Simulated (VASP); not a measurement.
# Na7Sn8N8 (a cell with a defect) in VASP: a series of runs

One crystal, Na7Sn8N8 (a cell with a defect), is run at these levels: PBE; tasks: single point.

Everything below comes from runs of VASP 6.6.1. Logs are shortened: lines on timing, memory, paths and dates and some standing lists are left out, and cuts for length are marked.

## Step 1: Starting point

The cell holds a defect, 23 atoms: a = 6.745 Å, b = 6.745 Å, c = 11.030 Å, α = 90.00°, β = 90.00°, γ = 60.00°.

## Step 2: Single point, PBE

INCAR

```
  ALGO = Fast
  EDIFF = 1E-7
  ENCUT = 520
  GGA = PE
  ISIF = 2
  ISMEAR = 1
  LASPH = True
  LCHARG = False
  LREAL = Auto
  LWAVE = False
  NBANDS = 118
  NELM = 80
  PREC = Accurate
  SIGMA = 0.15
```

KPOINTS

```
k-points
0
Gamma
  3 3 2
```

POSCAR

```
Na7Sn8N8
1.0
    3.3727160000      5.8417060000      0.0000000000
   -3.3727160000      5.8417060000      0.0000000000
    0.0000000000      0.0000000000     11.0296280000
Sn Na N
8 7 8
Direct
   -0.0053620760     -0.0068252884     -0.0069083926
    0.0084591753      0.0069897364      0.5102629935
   -0.0091650023      0.4912892311     -0.0085113478
    0.0055021027      0.5071014073      0.5037455479
    0.4927523411     -0.0106274276     -0.0085125264
    0.5085718212      0.0040318600      0.5037465452
    0.4940272353      0.4925652088      0.0103414186
    0.5055330547      0.5040624299      0.5037333081
    0.1939815836      0.1925118483      0.2441154860
    0.3373985128      0.3359299635      0.7469147645
   -0.0801616080      0.9184329965      0.2583537722
    0.3407361809      0.8360115020      0.7462982432
    0.8374816822      0.3392660008      0.7462986966
    0.6400702563      0.6386046719      0.2454583237
    0.8366671905      0.8351971587      0.7457493580
    0.3243887601      0.3229276232      0.0799197398
    0.1749109560      0.1734412206      0.6031501697
    0.3228523467      0.8325056943      0.0944107090
    0.1739426970      0.6700811207      0.6041621712
    0.8339680279      0.3213879589      0.0944119784
    0.6715506223      0.1724730243      0.6041628059
    0.8229347664      0.8214718504      0.0805999078
    0.6729209551      0.6714512197      0.6027344712
```

Potentials or basis: VASP PAW PBE potentials, release 64 (Sn_d, Na_pv, N).

Command:

```bash
cat potpaw_PBE.64/Sn_d/POTCAR potpaw_PBE.64/Na_pv/POTCAR potpaw_PBE.64/N/POTCAR > POTCAR
mpirun -np 1 vasp_std > vasp.out
```

OUTCAR:

```text
EDIFF = 1E-7
   ENCUT = 520
   GGA = PE
   ISIF = 2
   ISMEAR = 1
   LASPH = True
   LREAL = Auto
   NELM = 80
   PREC = Accurate

 ion  position               nearest neighbor table
   1  0.995  0.993  0.993-  18 2.22  20 2.22  22 2.23  11 3.05   3 3.35   5 3.35   7 3.38   7 3.38
                             5 3.40   3 3.40
   2  0.008  0.007  0.510-  17 2.20  19 2.22  21 2.22  11 2.96  12 3.25  13 3.25   4 3.36   6 3.36
                             8 3.37   8 3.37   6 3.38   4 3.38
   3  0.991  0.491  0.991-  22 2.16  16 2.18  20 2.22  13 3.24   1 3.35   7 3.35   5 3.36   5 3.39
                             1 3.40   7 3.40
   4  0.006  0.507  0.504-  23 2.23  19 2.23  17 2.24   6 3.35   8 3.36   2 3.36   2 3.38   8 3.38
                             6 3.39
   5  0.493  0.989  0.991-  22 2.16  16 2.18  18 2.22  12 3.24   1 3.35   7 3.35   3 3.36   3 3.39
                             1 3.40   7 3.40
   6  0.509  0.004  0.504-  23 2.23  21 2.23  17 2.24   4 3.35   8 3.36   2 3.36   2 3.38   8 3.38
                             4 3.39
   7  0.494  0.493  0.010-  16 2.13  18 2.19  20 2.19  14 3.10   3 3.35   5 3.35   1 3.38   1 3.38
                             5 3.40   3 3.40
   8  0.506  0.504  0.504-  21 2.23  19 2.23  23 2.24  14 3.25   6 3.36   4 3.36   2 3.37   2 3.37
                             4 3.38   6 3.38
   9  0.194  0.193  0.244-
  10  0.337  0.336  0.747-
  11  0.920  0.918  0.258-  22 2.26   2 2.96   1 3.05
  12  0.341  0.836  0.746-   5 3.24   2 3.25
  13  0.837  0.339  0.746-   3 3.24   2 3.25
  14  0.640  0.639  0.245-   7 3.10   8 3.25
  15  0.837  0.835  0.746-
  16  0.324  0.323  0.080-   7 2.13   3 2.18   5 2.18
  17  0.175  0.173  0.603-   2 2.20   6 2.24   4 2.24
  18  0.323  0.833  0.094-   7 2.19   1 2.22   5 2.22
  19  0.174  0.670  0.604-   2 2.22   4 2.23   8 2.23
  20  0.834  0.321  0.094-   7 2.19   1 2.22   3 2.22
  21  0.672  0.172  0.604-   2 2.22   6 2.23   8 2.23
  22  0.823  0.821  0.081-   3 2.16   5 2.16   1 2.23  11 2.26
  23  0.673  0.671  0.603-   6 2.23   4 2.23   8 2.24

  LATTYP: Found a hexagonal cell.
 ALAT       =     6.7454237974
 C/A-ratio  =     1.6351275074

  Lattice vectors:

 A1 = (   3.3727160000,  -5.8417060000,   0.0000000000)
 A2 = (   3.3727160000,   5.8417060000,   0.0000000000)
 A3 = (   0.0000000000,   0.0000000000,  11.0296280000)

Analysis of symmetry for initial positions (statically):
=====================================================================
 Subroutine PRICEL returns:
 Original cell was already a primitive cell.

 Routine SETGRP: Setting up the symmetry group for a
 hexagonal supercell.

 Subroutine GETGRP returns: Found  1 space group operations
 (whereof  1 operations were pure point group operations)
 out of a pool of 24 trial point group operations.

The static configuration has the point symmetry C_1 .

Analysis of symmetry for dynamics (positions and initial velocities):
=====================================================================
 Subroutine PRICEL returns:
 Original cell was already a primitive cell.

 Routine SETGRP: Setting up the symmetry group for a
 hexagonal supercell.

 Subroutine GETGRP returns: Found  1 space group operations
 (whereof  1 operations were pure point group operations)
 out of a pool of 24 trial point group operations.

The dynamic configuration has the point symmetry C_1 .

 Subroutine INISYM returns: Found  1 space group operations
 (whereof  1 operations are pure point group operations),
 and found     1 'primitive' translations

----------------------------------------------------------------------------------------

                                     Primitive cell

  volume of cell :     434.6206

  direct lattice vectors                    reciprocal lattice vectors
     3.372716000  5.841706000  0.000000000     0.148248474  0.085591435  0.000000000
    -3.372716000  5.841706000  0.000000000    -0.148248474  0.085591435  0.000000000
     0.000000000  0.000000000 11.029628000     0.000000000  0.000000000  0.090664889

  length of vectors
     6.745423797  6.745423797 11.029628000     0.171182662  0.171182662  0.090664889

  position of ions in fractional coordinates (direct lattice)
     0.994637924  0.993174712  0.993091607
     0.008459175  0.006989736  0.510262993
     0.990834998  0.491289231  0.991488652
     0.005502103  0.507101407  0.503745548
     0.492752341  0.989372572  0.991487474
     0.508571821  0.004031860  0.503746545
[... 15 lines left out ...]
     0.822934766  0.821471850  0.080599908
     0.672920955  0.671451220  0.602734471

  ion indices of the primitive-cell ions
   primitive index   ion index
                 1           1
                 2           2
                 3           3
                 4           4
                 5           5
                 6           6
[... 15 lines left out ...]
                22          22
                23          23

----------------------------------------------------------------------------------------

 KPOINTS: k-points

Automatic generation of k-mesh.
 Grid dimensions read from file:
 generate k-points for:    3    3    2

 Generating k-lattice:

  Cartesian coordinates                     Fractional coordinates (reciprocal lattice)
     0.049416158  0.028530478  0.000000000     0.333333333 -0.000000000  0.000000000
    -0.049416158  0.028530478  0.000000000    -0.000000000  0.333333333  0.000000000
     0.000000000  0.000000000  0.045332445     0.000000000  0.000000000  0.500000000

  Length of vectors
     0.057060887  0.057060887  0.045332445

  Shift w.r.t. Gamma in fractional coordinates (k-lattice)
     0.000000000  0.000000000  0.000000000

 Subroutine IBZKPT returns following result:
 ===========================================

 Found     10 irreducible k-points:

 Following reciprocal coordinates:
            Coordinates               Weight
  0.000000  0.000000  0.000000      1.000000
  0.333333 -0.000000  0.000000      2.000000
  0.333333  0.333333  0.000000      2.000000
 -0.000000  0.333333  0.000000      2.000000
 -0.333333  0.333333  0.000000      2.000000
  0.000000  0.000000  0.500000      1.000000
  0.333333 -0.000000  0.500000      2.000000
  0.333333  0.333333  0.500000      2.000000
 -0.000000  0.333333  0.500000      2.000000
 -0.333333  0.333333  0.500000      2.000000
   k-points           NKPTS =     10   k-points in BZ     NKDIM =     10   number of bands    NBANDS=    118
   number of dos      NEDOS =    301   number of ions     NIONS =     23
   total plane-waves  NPLWV = 210000
   dimension x,y,z NGX =    50 NGY =   50 NGZ =   84
   dimension x,y,z NGXF=   100 NGYF=  100 NGZF=  168
   ions per type =               8   7   8
   NGX,Y,Z   is equivalent  to a cutoff of  12.32, 12.32, 12.66 a.u.
   NGXF,Y,Z  is equivalent  to a cutoff of  24.65, 24.65, 25.32 a.u.
 SYSTEM =  unknown system
   PREC   = accura    normal or accurate (medium, high low for compatibility)
   ISTART =      0    job   : 0-new  1-cont  2-samecut
   ICHARG =      2    charge: 1-file 2-atom 10-const
   ISPIN  =      1    spin polarized calculation?
   LNONCOLLINEAR =      F non collinear calculations
   LSORBIT =      F    spin-orbit coupling
   LASPH  =      T    aspherical Exc in radial PAW
   ENCUT  =  520.0 eV  38.22 Ry    6.18 a.u.  12.54 12.54 20.51*2*pi/ulx,y,z
   NELM   =     80;   NELMIN=  2; NELMDL= -5     # of ELM steps
   EDIFF  = 0.1E-06   stopping-criterion for ELM
   LREAL  =      T    real-space projection
   EDIFFG = 0.1E-05   stopping-criterion for IOM
   NSW    =      0    number of steps for IOM
   IBRION =     -1    ionic relax: 0-MD 1-quasi-New 2-CG
   NFREE  =      0    steps in history (QN), initial steepest desc. (CG)
   ISIF   =      2    stress and relaxation
   ISYM   =      2    0-nonsym 1-usesym 2-fastsym
   POTIM  = 0.5000    time-step for ionic-motion
   TEBEG  =    0.0;   TEEND  =   0.0 temperature during run
   PSTRESS=    0.0 pullay stress
   NELECT =     201.0000    total number of electrons
   NUPDOWN=      -1.0000    fix difference up-down
   EMIN   =  10.00;   EMAX   =-10.00  energy-range for DOS
   EFERMI =   0.00;   METHOD = LEGACY
   ISMEAR =     1;   SIGMA  =   0.15  broadening in eV -4-tet -1-fermi 0-gaus
   EFERMI_NEDOS =   21; number of points for ismear=-14 and -15
   IALGO  =     68    algorithm
   IMIX   =      4    mixing-type and parameters
     AMIX     =   0.40;   BMIX     =  1.00
     AMIX_MAG =   1.60;   BMIX_MAG =  1.00
  volume/ion in A,a.u.               =      18.90       127.52
  Fermi-wavevector in a.u.,A,eV,Ry     =   1.266009  2.392410 21.807124  1.602778
  Thomas-Fermi vector in A             =   2.399232
   LORBIT       =      0    0 simple, 1 ext, 2 COOP (PROOUT), +10 PAW based schemes
   GGA     = PE    functional components
   LHFCALC =     F    Hartree Fock is set to
   AEXX    =    0.0000 exact exchange contribution
   IVDW    =     0    specifies the selected vdW correction
   LEPSILON=     F    determine dielectric tensor
   LRPA    =     F    only Hartree local field effects (RPA)
 non-spin polarized calculation
 RMM-DIIS sequential band-by-band and
 Methfessel and Paxton  Order N= 1 SIGMA  =   0.15
  energy-cutoff  :      520.00
  volume of cell :      434.62
 maximum number of plane-waves:     11754
 NGX is ok and might be reduce to    50
   NGX = 25   NGY = 25   NGZ = 41

 number of electron     201.0000012 magnetization

 Free energy of the ion-electron system (eV)
  ---------------------------------------------------
  ext. energy  EPLUGINS =         0.00000000
  ---------------------------------------------------
  free energy    TOTEN  =      -106.29500330 eV

  energy without entropy =     -106.28490304  energy(sigma->0) =     -106.29163655

 E-fermi :   4.3642     XC(G=0):  -9.4000

 val. band max:        4.3135163917   @ k =  -0.3333   0.3333   0.5000
 cond. band min:       4.3701291727   @ k =  -0.3333   0.3333   0.0000
 fundamental gap:      0.0566127810
 Fermi energy:         4.3642283893

 k-point     1 :       0.0000    0.0000    0.0000
  band No.  band energies     occupation
      1     -19.0901      2.00000
      2     -19.0520      2.00000
      3     -19.0392      2.00000
      4     -19.0250      2.00000
      5     -19.0189      2.00000
      6     -18.9960      2.00000
[... 104 lines left out ...]
    111       8.9680      0.00000
    112       9.0536      0.00000
[... 1033 lines left out ...]
    111       8.3713      0.00000
    112       8.6445      0.00000
 [bands above 112 left out]

------------------------ aborting loop because EDIFF is reached ----------------------------------------

  FORCE on cell =-STRESS in cart. coord.  units (eV):
  Direction    XX          YY          ZZ          XY          YZ          ZX
  --------------------------------------------------------------------------------------
  -------------------------------------------------------------------------------------
  Total       -0.2892796      0.7302636      3.2619437      0.0002054      1.5614529      0.0017110
  in kB       -1.0663949      2.6920299     12.0247681      0.0007573      5.7561109      0.0063074
  external PRESSURE =       4.5501344 kB  Pullay stress =       0.0000000 kB

 VOLUME and BASIS-vectors are now :
 -----------------------------------------------------------------------------
  energy-cutoff  :      520.00
  volume of cell :      434.62
      direct lattice vectors                 reciprocal lattice vectors
     3.372716000  5.841706000  0.000000000     0.148248474  0.085591435  0.000000000
    -3.372716000  5.841706000  0.000000000    -0.148248474  0.085591435  0.000000000
     0.000000000  0.000000000 11.029628000     0.000000000  0.000000000  0.090664889

 POSITION                                       TOTAL-FORCE (eV/Angst)
 -----------------------------------------------------------------------------------
      0.00493     11.61222     10.95343        -0.000714      0.012495     -0.032750
      0.00496      0.09025      5.62801        -0.001774      0.001285     -0.037174
      1.68483      8.65813     10.93575         0.001668      0.005069     -0.006291
     -1.69175      2.99448      5.55613        -0.012768     -0.011147     -0.044333
     -1.67496      8.65814     10.93574         0.003574     -0.003861     -0.009898
      1.70167      2.99448      5.55614         0.002557     -0.013800     -0.038832
[... 15 lines left out ...]
      0.00493      9.60614      0.88899         0.000281     -0.014758     -0.002892
      0.00496      7.85343      6.64794         0.000490      0.001539      0.007705
 -----------------------------------------------------------------------------------
    total drift:                               -0.012900     -0.004862      0.020028

  FREE ENERGIE OF THE ION-ELECTRON SYSTEM (eV)
  ---------------------------------------------------
  free  energy   TOTEN  =      -106.2950033008 eV

  energy  without entropy=     -106.2849030416  energy(sigma->0) =     -106.29163655
```

Run time: 18 min. Hardware: 1 thread of AMD EPYC 9R45 (Zen 5), shared host; peak memory 0.62 GiB.

Results:

```
Free energy            : -106.2950 eV
Pressure               : 0.5 GPa
Largest force          : 0.077 eV/Å
Band gap on the k mesh : none (metal or under the smearing width)
```

Forces in eV/Å, atoms in the order of the input:
```
Sn  -0.001  0.012 -0.033
Sn  -0.002  0.001 -0.037
Sn   0.002  0.005 -0.006
Sn  -0.013 -0.011 -0.044
Sn   0.004 -0.004 -0.010
Sn   0.003 -0.014 -0.039
Sn  -0.002 -0.004 -0.076
Sn   0.001  0.023 -0.014
Na   0.000  0.015  0.017
Na   0.000  0.000  0.005
Na   0.001  0.043  0.015
Na   0.005 -0.007  0.009
Na  -0.004 -0.007  0.009
Na   0.001 -0.007  0.009
Na   0.000  0.000  0.009
N    0.001 -0.042  0.031
N    0.000 -0.014  0.026
N   -0.021  0.003  0.043
N    0.002  0.008  0.020
N    0.023  0.003  0.043
N   -0.001  0.008  0.020
N    0.000 -0.015 -0.003
N    0.000  0.002  0.008
```

Stress tensor (GPa, compression positive):
```
-0.11  0.00  0.00
 0.00  0.27  0.58
 0.00  0.58  1.20
```

Levels at points of the mesh, in eV from the Fermi level:
```tsv
k point	band 99	band 100	band 101	band 102	band 103	band 104
(0.00, 0.00, 0.00)	-0.47	-0.41	-0.29	0.99	1.41	1.43
(0.00, 0.00, 0.50)	-0.61	-0.54	-0.46	1.62	1.65	1.73
```

## Step 3: Single point, PBE

INCAR

```
SYSTEM = Na7Sn8N8
  PREC = Accurate
  ENCUT = 520
  EDIFF = 1E-7
  ISMEAR = 1
  SIGMA = 0.15
  LREAL = Auto
  LASPH = .True.
  NELM = 80
  ALGO = Fast
  ISIF = 2
  LWAVE = .False.
  LCHARG = .False.
  GGA = PE
  NBANDS = 118
```

KPOINTS

```
regular mesh
0
Gamma
  3 3 2
  0 0 0
```

POSCAR

```
Na7Sn8N8
1.0
    3.3727160000      5.8417060000      0.0000000000
   -3.3727160000      5.8417060000      0.0000000000
    0.0000000000      0.0000000000     11.0296280000
Sn Na N
8 7 8
Direct
   -0.0088143613     -0.0023741511     -0.0051409712
    0.0076585453      0.0059068413      0.5082111564
   -0.0093976761      0.4950340638     -0.0094433829
    0.0062845074      0.5049671715      0.5048660753
    0.4916371384     -0.0085529161     -0.0049365219
    0.5085931043      0.0022059671      0.5025073375
    0.4920494263      0.4952109733      0.0098125703
    0.5052961834      0.5034875520      0.5032213235
    0.1906195128      0.1893362740      0.2440232798
    0.3388155617      0.3341712336      0.7467439518
    0.0106475441      0.8284691454      0.2559372809
    0.3411491231      0.8345882386      0.7465401372
    0.8384944438      0.3367981848      0.7459776522
    0.6445316072      0.6407133195      0.2450923096
    0.8379247320      0.8341114848      0.7456495360
    0.3215200534      0.3269910151      0.0820301464
    0.1745997154      0.1716955278      0.6027267647
    0.3197604852      0.8335140891      0.0974447189
    0.1741077190      0.6689127959      0.6039617111
    0.8324707900      0.3281843337      0.0921040129
    0.6719849879      0.1710018040      0.6025132489
    0.8231400379      0.8235850798      0.0829941862
    0.6737370556      0.6695849123      0.6025413550
```

Potentials or basis: VASP PAW PBE potentials, release 64 (Sn_d, Na_pv, N).

Command:

```bash
cat potpaw_PBE.64/Sn_d/POTCAR potpaw_PBE.64/Na_pv/POTCAR potpaw_PBE.64/N/POTCAR > POTCAR
mpirun -np 1 vasp_std > vasp.out
```

It took 19 min on 1 thread of AMD EPYC 9R45 (Zen 5), shared host; peak memory 0.64 GiB.

Results (log left out):

```
Free energy            : -106.3936 eV
Pressure               : 0.3 GPa
Largest force          : 0.270 eV/Å
Band gap on the k mesh : none (metal or under the smearing width)
```

Forces in eV/Å, atoms in the order of the input:
```
Sn  -0.026  0.015 -0.023
Sn  -0.005 -0.006 -0.054
Sn  -0.012  0.013 -0.016
Sn  -0.015 -0.006 -0.040
Sn  -0.018 -0.010 -0.015
Sn  -0.004 -0.015 -0.045
Sn  -0.016  0.002 -0.096
Sn  -0.018  0.016 -0.021
Na  -0.008 -0.006  0.018
Na  -0.007 -0.002  0.004
Na   0.269  0.030 -0.002
Na  -0.004 -0.006  0.012
Na  -0.011 -0.007  0.011
Na  -0.001  0.018  0.011
Na  -0.007  0.000  0.009
N   -0.039 -0.032  0.046
N   -0.009 -0.013  0.032
N   -0.037 -0.014  0.065
N   -0.006  0.002  0.025
N   -0.004  0.021  0.026
N   -0.006  0.003  0.013
N   -0.008 -0.004  0.028
N   -0.009 -0.001  0.014
```

Stress tensor (GPa, compression positive):
```
-0.03 -0.08  0.07
-0.08  0.20  0.42
 0.07  0.42  0.82
```

Levels at points of the mesh, in eV from the Fermi level:
| k point | band 97 | band 98 | band 99 | band 100 | band 101 | band 102 | band 103 | band 104 | band 105 | band 106 |
| --- | --- | --- | --- | --- | --- | --- | --- | --- | --- | --- |
| (0.00, 0.00, 0.00) | -0.61 | -0.53 | -0.47 | -0.40 | -0.28 | 0.99 | 1.42 | 1.45 | 1.56 | 1.97 |
| (0.00, 0.00, 0.50) | -0.65 | -0.61 | -0.60 | -0.53 | -0.46 | 1.65 | 1.66 | 1.73 | 1.79 | 1.81 |
